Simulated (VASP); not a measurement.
# ScZn (P4mm) in VASP: a series of runs

Runs on ScZn. Level: PBEsol. Tasks: single point.

Everything below comes from runs of VASP 6.6.1. Logs are shortened: lines on timing, memory, paths and dates and some standing lists are left out, and cuts for length are marked.

### Step 1. The cell of the first run

Symmetry: P4mm, No. 99, tetragonal system. The conventional cell has a = 3.350 Å, b = 3.350 Å, c = 3.350 Å, α = 90.00°, β = 90.00°, γ = 90.00°. Sc (site symmetry 4mm) has 8 Zn at 2.89 to 2.92 Å and 6 Sc at 3.35 Å within 3.8 Å. Zn (site symmetry 4mm) has 8 Sc at 2.89 to 2.92 Å and 6 Zn at 3.35 Å within 3.8 Å.

### Step 2. Single point, PBEsol

Contents of INCAR:

```
SYSTEM = ScZn
ALGO = Normal ; EDIFF = 1E-6
ENCUT = 500 ; GGA = PS
GGA_COMPAT = .False. ; ISIF = 2
ISMEAR = 0 ; LASPH = .True.
LCHARG = .True. ; LELF = .True.
LREAL = .False. ; LVHAR = .True.
LWAVE = .False. ; NBANDS = 18
NELM = 120 ; PREC = Accurate
SIGMA = 0.1
```

Contents of KPOINTS:

```
k-points
0
Gamma
  9 9 9
  0 0 0
```

Contents of POSCAR:

```
ScZn
1.0
    3.3500000000      0.0000000000      0.0000000000
    0.0000000000      3.3500000000      0.0000000000
    0.0000000000      0.0000000000      3.3500000000
Sc Zn
1 1
Direct
    0.0000000000      0.0000000000      0.0074626866
    0.5000000000      0.5000000000      0.5000000000
```

Potentials or basis: VASP PAW PBE potentials, release 64 (Sc_sv, Zn).

Started as:

```bash
$ cat potpaw_PBE.64/Sc_sv/POTCAR potpaw_PBE.64/Zn/POTCAR > POTCAR
$ mpirun -np 1 vasp_std > vasp.out
```

OUTCAR:

```text
SYSTEM = ScZn
   EDIFF = 1E-6
   ENCUT = 500
   GGA = PS
   ISIF = 2
   ISMEAR = 0
   LASPH = .True.
   LREAL = .False.
   NELM = 120
   PREC = Accurate

 ion  position               nearest neighbor table
   1  0.000  0.000  0.007-   2 2.89   2 2.89   2 2.89   2 2.89   2 2.92   2 2.92   2 2.92   2 2.92

   2  0.500  0.500  0.500-   1 2.89   1 2.89   1 2.89   1 2.89   1 2.92   1 2.92   1 2.92   1 2.92

  LATTYP: Found a simple cubic cell.
 ALAT       =     3.3500000000

  Lattice vectors:

 A1 = (   3.3500000000,   0.0000000000,   0.0000000000)
 A2 = (   0.0000000000,   3.3500000000,   0.0000000000)
 A3 = (   0.0000000000,   0.0000000000,   3.3500000000)

Analysis of symmetry for initial positions (statically):
=====================================================================
 Subroutine PRICEL returns:
 Original cell was already a primitive cell.

 Routine SETGRP: Setting up the symmetry group for a
 simple cubic supercell.

 Subroutine GETGRP returns: Found  8 space group operations
 (whereof  8 operations were pure point group operations)
 out of a pool of 48 trial point group operations.

The static configuration has the point symmetry C_4v.

Analysis of symmetry for dynamics (positions and initial velocities):
=====================================================================
 Subroutine PRICEL returns:
 Original cell was already a primitive cell.

 Routine SETGRP: Setting up the symmetry group for a
 simple cubic supercell.

 Subroutine GETGRP returns: Found  8 space group operations
 (whereof  8 operations were pure point group operations)
 out of a pool of 48 trial point group operations.

The dynamic configuration has the point symmetry C_4v.

 Subroutine INISYM returns: Found  8 space group operations
 (whereof  8 operations are pure point group operations),
 and found     1 'primitive' translations

----------------------------------------------------------------------------------------

                                     Primitive cell

  volume of cell :      37.5954

  direct lattice vectors                    reciprocal lattice vectors
     3.350000000  0.000000000  0.000000000     0.298507463  0.000000000  0.000000000
     0.000000000  3.350000000  0.000000000     0.000000000  0.298507463  0.000000000
     0.000000000  0.000000000  3.350000000     0.000000000  0.000000000  0.298507463

  length of vectors
     3.350000000  3.350000000  3.350000000     0.298507463  0.298507463  0.298507463

  position of ions in fractional coordinates (direct lattice)
     0.000000000  0.000000000  0.007462687
     0.500000000  0.500000000  0.500000000

  ion indices of the primitive-cell ions
   primitive index   ion index
                 1           1
                 2           2

----------------------------------------------------------------------------------------

 KPOINTS: k-points

Automatic generation of k-mesh.
 Grid dimensions read from file:
 generate k-points for:    9    9    9

 Generating k-lattice:

  Cartesian coordinates                     Fractional coordinates (reciprocal lattice)
     0.033167496  0.000000000  0.000000000     0.111111111  0.000000000  0.000000000
     0.000000000  0.033167496  0.000000000     0.000000000  0.111111111  0.000000000
     0.000000000  0.000000000  0.033167496     0.000000000  0.000000000  0.111111111

  Length of vectors
     0.033167496  0.033167496  0.033167496

  Shift w.r.t. Gamma in fractional coordinates (k-lattice)
     0.000000000  0.000000000  0.000000000

 Subroutine IBZKPT returns following result:
 ===========================================

 Found     75 irreducible k-points:

 Following reciprocal coordinates:
            Coordinates               Weight
  0.000000  0.000000  0.000000      1.000000
  0.111111  0.000000  0.000000      4.000000
  0.000000  0.000000  0.111111      2.000000
  0.222222  0.000000  0.000000      4.000000
  0.000000  0.000000  0.222222      2.000000
  0.333333  0.000000  0.000000      4.000000
[... 16 lines left out ...]
  0.333333  0.222222  0.000000      8.000000
  0.000000  0.333333  0.222222      8.000000
 [... further k-points ...]
   k-points           NKPTS =     75   k-points in BZ     NKDIM =     75   number of bands    NBANDS=     18
   number of dos      NEDOS =    301   number of ions     NIONS =      2
   total plane-waves  NPLWV =  13824
   dimension x,y,z NGX =    24 NGY =   24 NGZ =   24
   dimension x,y,z NGXF=    48 NGYF=   48 NGZF=   48
   ions per type =               1   1
   NGX,Y,Z   is equivalent  to a cutoff of  11.91, 11.91, 11.91 a.u.
   NGXF,Y,Z  is equivalent  to a cutoff of  23.82, 23.82, 23.82 a.u.
 SYSTEM =  ScZn
   PREC   = accura    normal or accurate (medium, high low for compatibility)
   ISTART =      0    job   : 0-new  1-cont  2-samecut
   ICHARG =      2    charge: 1-file 2-atom 10-const
   ISPIN  =      1    spin polarized calculation?
   LNONCOLLINEAR =      F non collinear calculations
   LSORBIT =      F    spin-orbit coupling
   LASPH  =      T    aspherical Exc in radial PAW
   ENCUT  =  500.0 eV  36.75 Ry    6.06 a.u.   6.11  6.11  6.11*2*pi/ulx,y,z
   NELM   =    120;   NELMIN=  2; NELMDL= -5     # of ELM steps
   EDIFF  = 0.1E-05   stopping-criterion for ELM
   LREAL  =      F    real-space projection
   EDIFFG = 0.1E-04   stopping-criterion for IOM
   NSW    =      0    number of steps for IOM
   IBRION =     -1    ionic relax: 0-MD 1-quasi-New 2-CG
   NFREE  =      0    steps in history (QN), initial steepest desc. (CG)
   ISIF   =      2    stress and relaxation
   ISYM   =      2    0-nonsym 1-usesym 2-fastsym
   POTIM  = 0.5000    time-step for ionic-motion
   TEBEG  =    0.0;   TEEND  =   0.0 temperature during run
   PSTRESS=    0.0 pullay stress
   NELECT =      23.0000    total number of electrons
   NUPDOWN=      -1.0000    fix difference up-down
   EMIN   =  10.00;   EMAX   =-10.00  energy-range for DOS
   EFERMI =   0.00;   METHOD = LEGACY
   ISMEAR =     0;   SIGMA  =   0.10  broadening in eV -4-tet -1-fermi 0-gaus
   EFERMI_NEDOS =   21; number of points for ismear=-14 and -15
   IALGO  =     38    algorithm
   IMIX   =      4    mixing-type and parameters
     AMIX     =   0.40;   BMIX     =  1.00
     AMIX_MAG =   1.60;   BMIX_MAG =  1.00
  volume/ion in A,a.u.               =      18.80       126.85
  Fermi-wavevector in a.u.,A,eV,Ry     =   1.389758  2.626263 26.278678  1.931428
  Thomas-Fermi vector in A             =   2.513758
   LORBIT       =      0    0 simple, 1 ext, 2 COOP (PROOUT), +10 PAW based schemes
   GGA     = PS    functional components
   LHFCALC =     F    Hartree Fock is set to
   AEXX    =    0.0000 exact exchange contribution
   IVDW    =     0    specifies the selected vdW correction
   LEPSILON=     F    determine dielectric tensor
   LRPA    =     F    only Hartree local field effects (RPA)
 non-spin polarized calculation
 Gauss-broadening in eV      SIGMA  =   0.10
  energy-cutoff  :      500.00
  volume of cell :       37.60
 maximum number of plane-waves:       965
   NGX = 13   NGY = 13   NGZ = 13

 number of electron      22.9999982 magnetization

 Free energy of the ion-electron system (eV)
  ---------------------------------------------------
  ext. energy  EPLUGINS =         0.00000000
  ---------------------------------------------------
  free energy    TOTEN  =        -8.94851876 eV

  energy without entropy =       -8.93974051  energy(sigma->0) =       -8.94412964

 E-fermi :   3.5043     XC(G=0): -10.9306

 val. band max:        3.4528191981   @ k =   0.2222   0.2222   0.3333
 cond. band min:       3.5235108128   @ k =   0.0000   0.0000   0.1111
 fundamental gap:      0.0706916148
 Fermi energy:         3.5043078134

 k-point     1 :       0.0000    0.0000    0.0000
  band No.  band energies     occupation
      1     -45.9484      2.00000
      2     -24.5836      2.00000
      3     -24.5836      2.00000
      4     -24.5835      2.00000
      5      -4.0916      2.00000
      6      -3.6034      2.00000
[... 10 lines left out ...]
     17       8.9214      0.00000
     18       8.9243      0.00000

 k-point     2 :       0.1111    0.0000    0.0000
  band No.  band energies     occupation
      1     -45.9466      2.00000
      2     -24.6050      2.00000
      3     -24.5818      2.00000
      4     -24.5817      2.00000
      5      -3.9104      2.00000
      6      -3.5929      2.00000
[... 10 lines left out ...]
     17       9.4279      0.00000
     18       9.4304      0.00000

 k-point     3 :       0.0000    0.0000    0.1111
  band No.  band energies     occupation
      1     -45.9466      2.00000
      2     -24.6049      2.00000
      3     -24.5818      2.00000
      4     -24.5818      2.00000
      5      -3.9105      2.00000
      6      -3.5932      2.00000
[... 10 lines left out ...]
     17       9.4277      0.00000
     18       9.4277      0.00000

 k-point     4 :       0.2222    0.0000    0.0000
  band No.  band energies     occupation
      1     -45.9421      2.00000
      2     -24.6588      2.00000
      3     -24.5774      2.00000
      4     -24.5773      2.00000
      5      -3.5763      2.00000
      6      -3.5670      2.00000
[... 10 lines left out ...]
     17      10.5420      0.00000
     18      10.5430      0.00000

 k-point     5 :       0.0000    0.0000    0.2222
  band No.  band energies     occupation
      1     -45.9421      2.00000
      2     -24.6587      2.00000
      3     -24.5774      2.00000
      4     -24.5774      2.00000
      5      -3.5764      2.00000
      6      -3.5671      2.00000
[... 10 lines left out ...]
     17      10.5414      0.00000
     18      10.5414      0.00000

 k-point     6 :       0.3333    0.0000    0.0000
  band No.  band energies     occupation
      1     -45.9369      2.00000
      2     -24.7194      2.00000
      3     -24.5722      2.00000
      4     -24.5721      2.00000
      5      -3.5373      2.00000
      6      -3.4885      2.00000
[... 10 lines left out ...]
     17      11.9227      0.00000
     18      11.9246      0.00000

 k-point     7 :       0.0000    0.0000    0.3333
  band No.  band energies     occupation
      1     -45.9369      2.00000
      2     -24.7193      2.00000
      3     -24.5722      2.00000
      4     -24.5722      2.00000
      5      -3.5374      2.00000
      6      -3.4884      2.00000
[... 10 lines left out ...]
     17      11.9235      0.00000
     18      11.9235      0.00000

 k-point     8 :       0.4444    0.0000    0.0000
  band No.  band energies     occupation
      1     -45.9335      2.00000
      2     -24.7585      2.00000
      3     -24.5689      2.00000
      4     -24.5688      2.00000
      5      -3.5178      2.00000
      6      -3.4447      2.00000
[... 10 lines left out ...]
     17      13.2421      0.00000
     18      13.4137      0.00000
[... 229 lines left out ...]
     17      11.6036      0.00000
     18      13.5826      0.00000

 k-point    20 :       0.1111    0.0000    0.4444
  band No.  band energies     occupation
      1     -45.9317      2.00000
      2     -24.7554      2.00000
      3     -24.5889      2.00000
      4     -24.5670      2.00000
      5      -3.5084      2.00000
      6      -3.4200      2.00000
[... 10 lines left out ...]
     17      11.6062      0.00000
     18      13.6060      0.00000

 k-point    21 :       0.2222    0.2222    0.0000
  band No.  band energies     occupation
      1     -45.9358      2.00000
      2     -24.6536      2.00000
      3     -24.6475      2.00000
      4     -24.5708      2.00000
      5      -3.5408      2.00000
      6      -3.4393      2.00000
[... 10 lines left out ...]
     17       8.6977      0.00000
     18      11.5640      0.00000

 k-point    22 :       0.0000    0.2222    0.2222
  band No.  band energies     occupation
      1     -45.9358      2.00000
      2     -24.6536      2.00000
      3     -24.6475      2.00000
      4     -24.5709      2.00000
      5      -3.5410      2.00000
      6      -3.4391      2.00000
[... 10 lines left out ...]
     17       8.6981      0.00000
     18      11.5632      0.00000

 k-point    23 :       0.3333    0.2222    0.0000
  band No.  band energies     occupation
      1     -45.9307      2.00000
      2     -24.7097      2.00000
      3     -24.6437      2.00000
      4     -24.5656      2.00000
      5      -3.5206      2.00000
      6      -3.4742      2.00000
[... 10 lines left out ...]
     17       9.2766      0.00000
     18      12.4887      0.00000

 k-point    24 :       0.0000    0.3333    0.2222
  band No.  band energies     occupation
      1     -45.9307      2.00000
      2     -24.7097      2.00000
      3     -24.6436      2.00000
      4     -24.5656      2.00000
      5      -3.5208      2.00000
      6      -3.4741      2.00000
[... 10 lines left out ...]
     17       9.2762      0.00000
     18      12.4904      0.00000

 [... further k-points ...]

------------------------ aborting loop because EDIFF is reached ----------------------------------------

  FORCE on cell =-STRESS in cart. coord.  units (eV):
  Direction    XX          YY          ZZ          XY          YZ          ZX
  --------------------------------------------------------------------------------------
  -------------------------------------------------------------------------------------
  Total       -0.7459488     -0.7459488     -0.7482838      0.0000000     -0.0000000      0.0000000
  in kB      -31.7896091    -31.7896091    -31.8891197      0.0000000     -0.0000000      0.0000000
  external PRESSURE =     -31.8227793 kB  Pullay stress =       0.0000000 kB

 VOLUME and BASIS-vectors are now :
 -----------------------------------------------------------------------------
  energy-cutoff  :      500.00
  volume of cell :       37.60
      direct lattice vectors                 reciprocal lattice vectors
     3.350000000  0.000000000  0.000000000     0.298507463  0.000000000  0.000000000
     0.000000000  3.350000000  0.000000000     0.000000000  0.298507463  0.000000000
     0.000000000  0.000000000  3.350000000     0.000000000  0.000000000  0.298507463

 POSITION                                       TOTAL-FORCE (eV/Angst)
 -----------------------------------------------------------------------------------
      0.00000      0.00000      0.02500         0.000000      0.000000     -0.086535
      1.67500      1.67500      1.67500         0.000000      0.000000      0.086535
 -----------------------------------------------------------------------------------
    total drift:                                0.000000      0.000000      0.000206

  FREE ENERGIE OF THE ION-ELECTRON SYSTEM (eV)
  ---------------------------------------------------
  free  energy   TOTEN  =        -8.9485187630 eV

  energy  without entropy=       -8.9397405088  energy(sigma->0) =       -8.94412964
```

It took 25 s on 1 thread of AMD EPYC 7R13 (Zen 3), shared host; peak memory 0.14 GiB.

Results:

| Property | Result |
| --- | --- |
| Free energy | -8.9485 eV |
| Pressure | -3.2 GPa |
| Largest force | 0.087 eV/Å |
| Band gap on the k mesh | zero (an odd number of electrons rules out a gap without spin polarisation) |

Forces in eV/Å, atoms in the order of the input:
```
Sc   0.000  0.000 -0.087
Zn   0.000  0.000  0.087
```

Levels at points of the mesh, in eV from the Fermi level:
```tsv
k point	band 7	band 8	band 9	band 10	band 11	band 12	band 13	band 14	band 15	band 16
(0.00, 0.00, 0.00)	-7.11	-6.82	-6.82	-6.82	0.10	0.10	2.92	2.92	2.92	5.42
```

Caveat: the cell stands under tension; the PAW data sets were made with another functional, which shifts forces and pressure a little.

### Step 3. Single point, PBEsol

Contents of INCAR:

```
SYSTEM = ScZn
ALGO = Normal ; EDIFF = 1E-6
ENCUT = 500 ; GGA = PS
GGA_COMPAT = .FALSE. ; ISIF = 2
ISMEAR = 0 ; LASPH = .TRUE.
LCHARG = .FALSE. ; LREAL = .FALSE.
LWAVE = .FALSE. ; NBANDS = 18
NELM = 120 ; PREC = Accurate
SIGMA = 0.1
```

Contents of KPOINTS:

```
k-points
0
G
  9 9 9
  0 0 0
```

POSCAR: that of step 2 with these lines changed.

```diff
@@ -8,3 +8,3 @@
 Direct
-    0.0000000000      0.0000000000      0.0074626866
+    0.0000000000      0.0000000000      0.0149253731
     0.5000000000      0.5000000000      0.5000000000
```

Potentials or basis: VASP PAW PBE potentials, release 64 (Sc_sv, Zn).

Started as:

```bash
$ cat potpaw_PBE.64/Sc_sv/POTCAR potpaw_PBE.64/Zn/POTCAR > POTCAR
$ mpirun -np 1 vasp_std > vasp.out
```

Run time: 24 s. Hardware: 1 thread of AMD EPYC 7R13 (Zen 3), shared host; peak memory 0.14 GiB.

It converged, with:

```yaml
Free_energy: -8.9453 eV
Pressure: -3.1 GPa
Largest_force: 0.173 eV/Å
Band_gap_on_the_k_mesh: zero (an odd number of electrons rules out a gap without spin polarisation)
```

Forces on the atoms (eV/Å):
```
Sc   0.000  0.000 -0.173
Zn   0.000  0.000  0.173
```

Levels at points of the mesh, in eV from the Fermi level:
| k point | band 7 | band 8 | band 9 | band 10 | band 11 | band 12 | band 13 | band 14 | band 15 | band 16 |
| --- | --- | --- | --- | --- | --- | --- | --- | --- | --- | --- |
| (0.00, 0.00, 0.00) | -7.11 | -6.82 | -6.82 | -6.82 | 0.10 | 0.10 | 2.92 | 2.92 | 2.92 | 5.42 |

Caveat: the cell stands under tension; the PAW data sets were made with another functional, which shifts forces and pressure a little.

The gap in the log of VASP goes by the Fermi energy; the results here count the filled bands.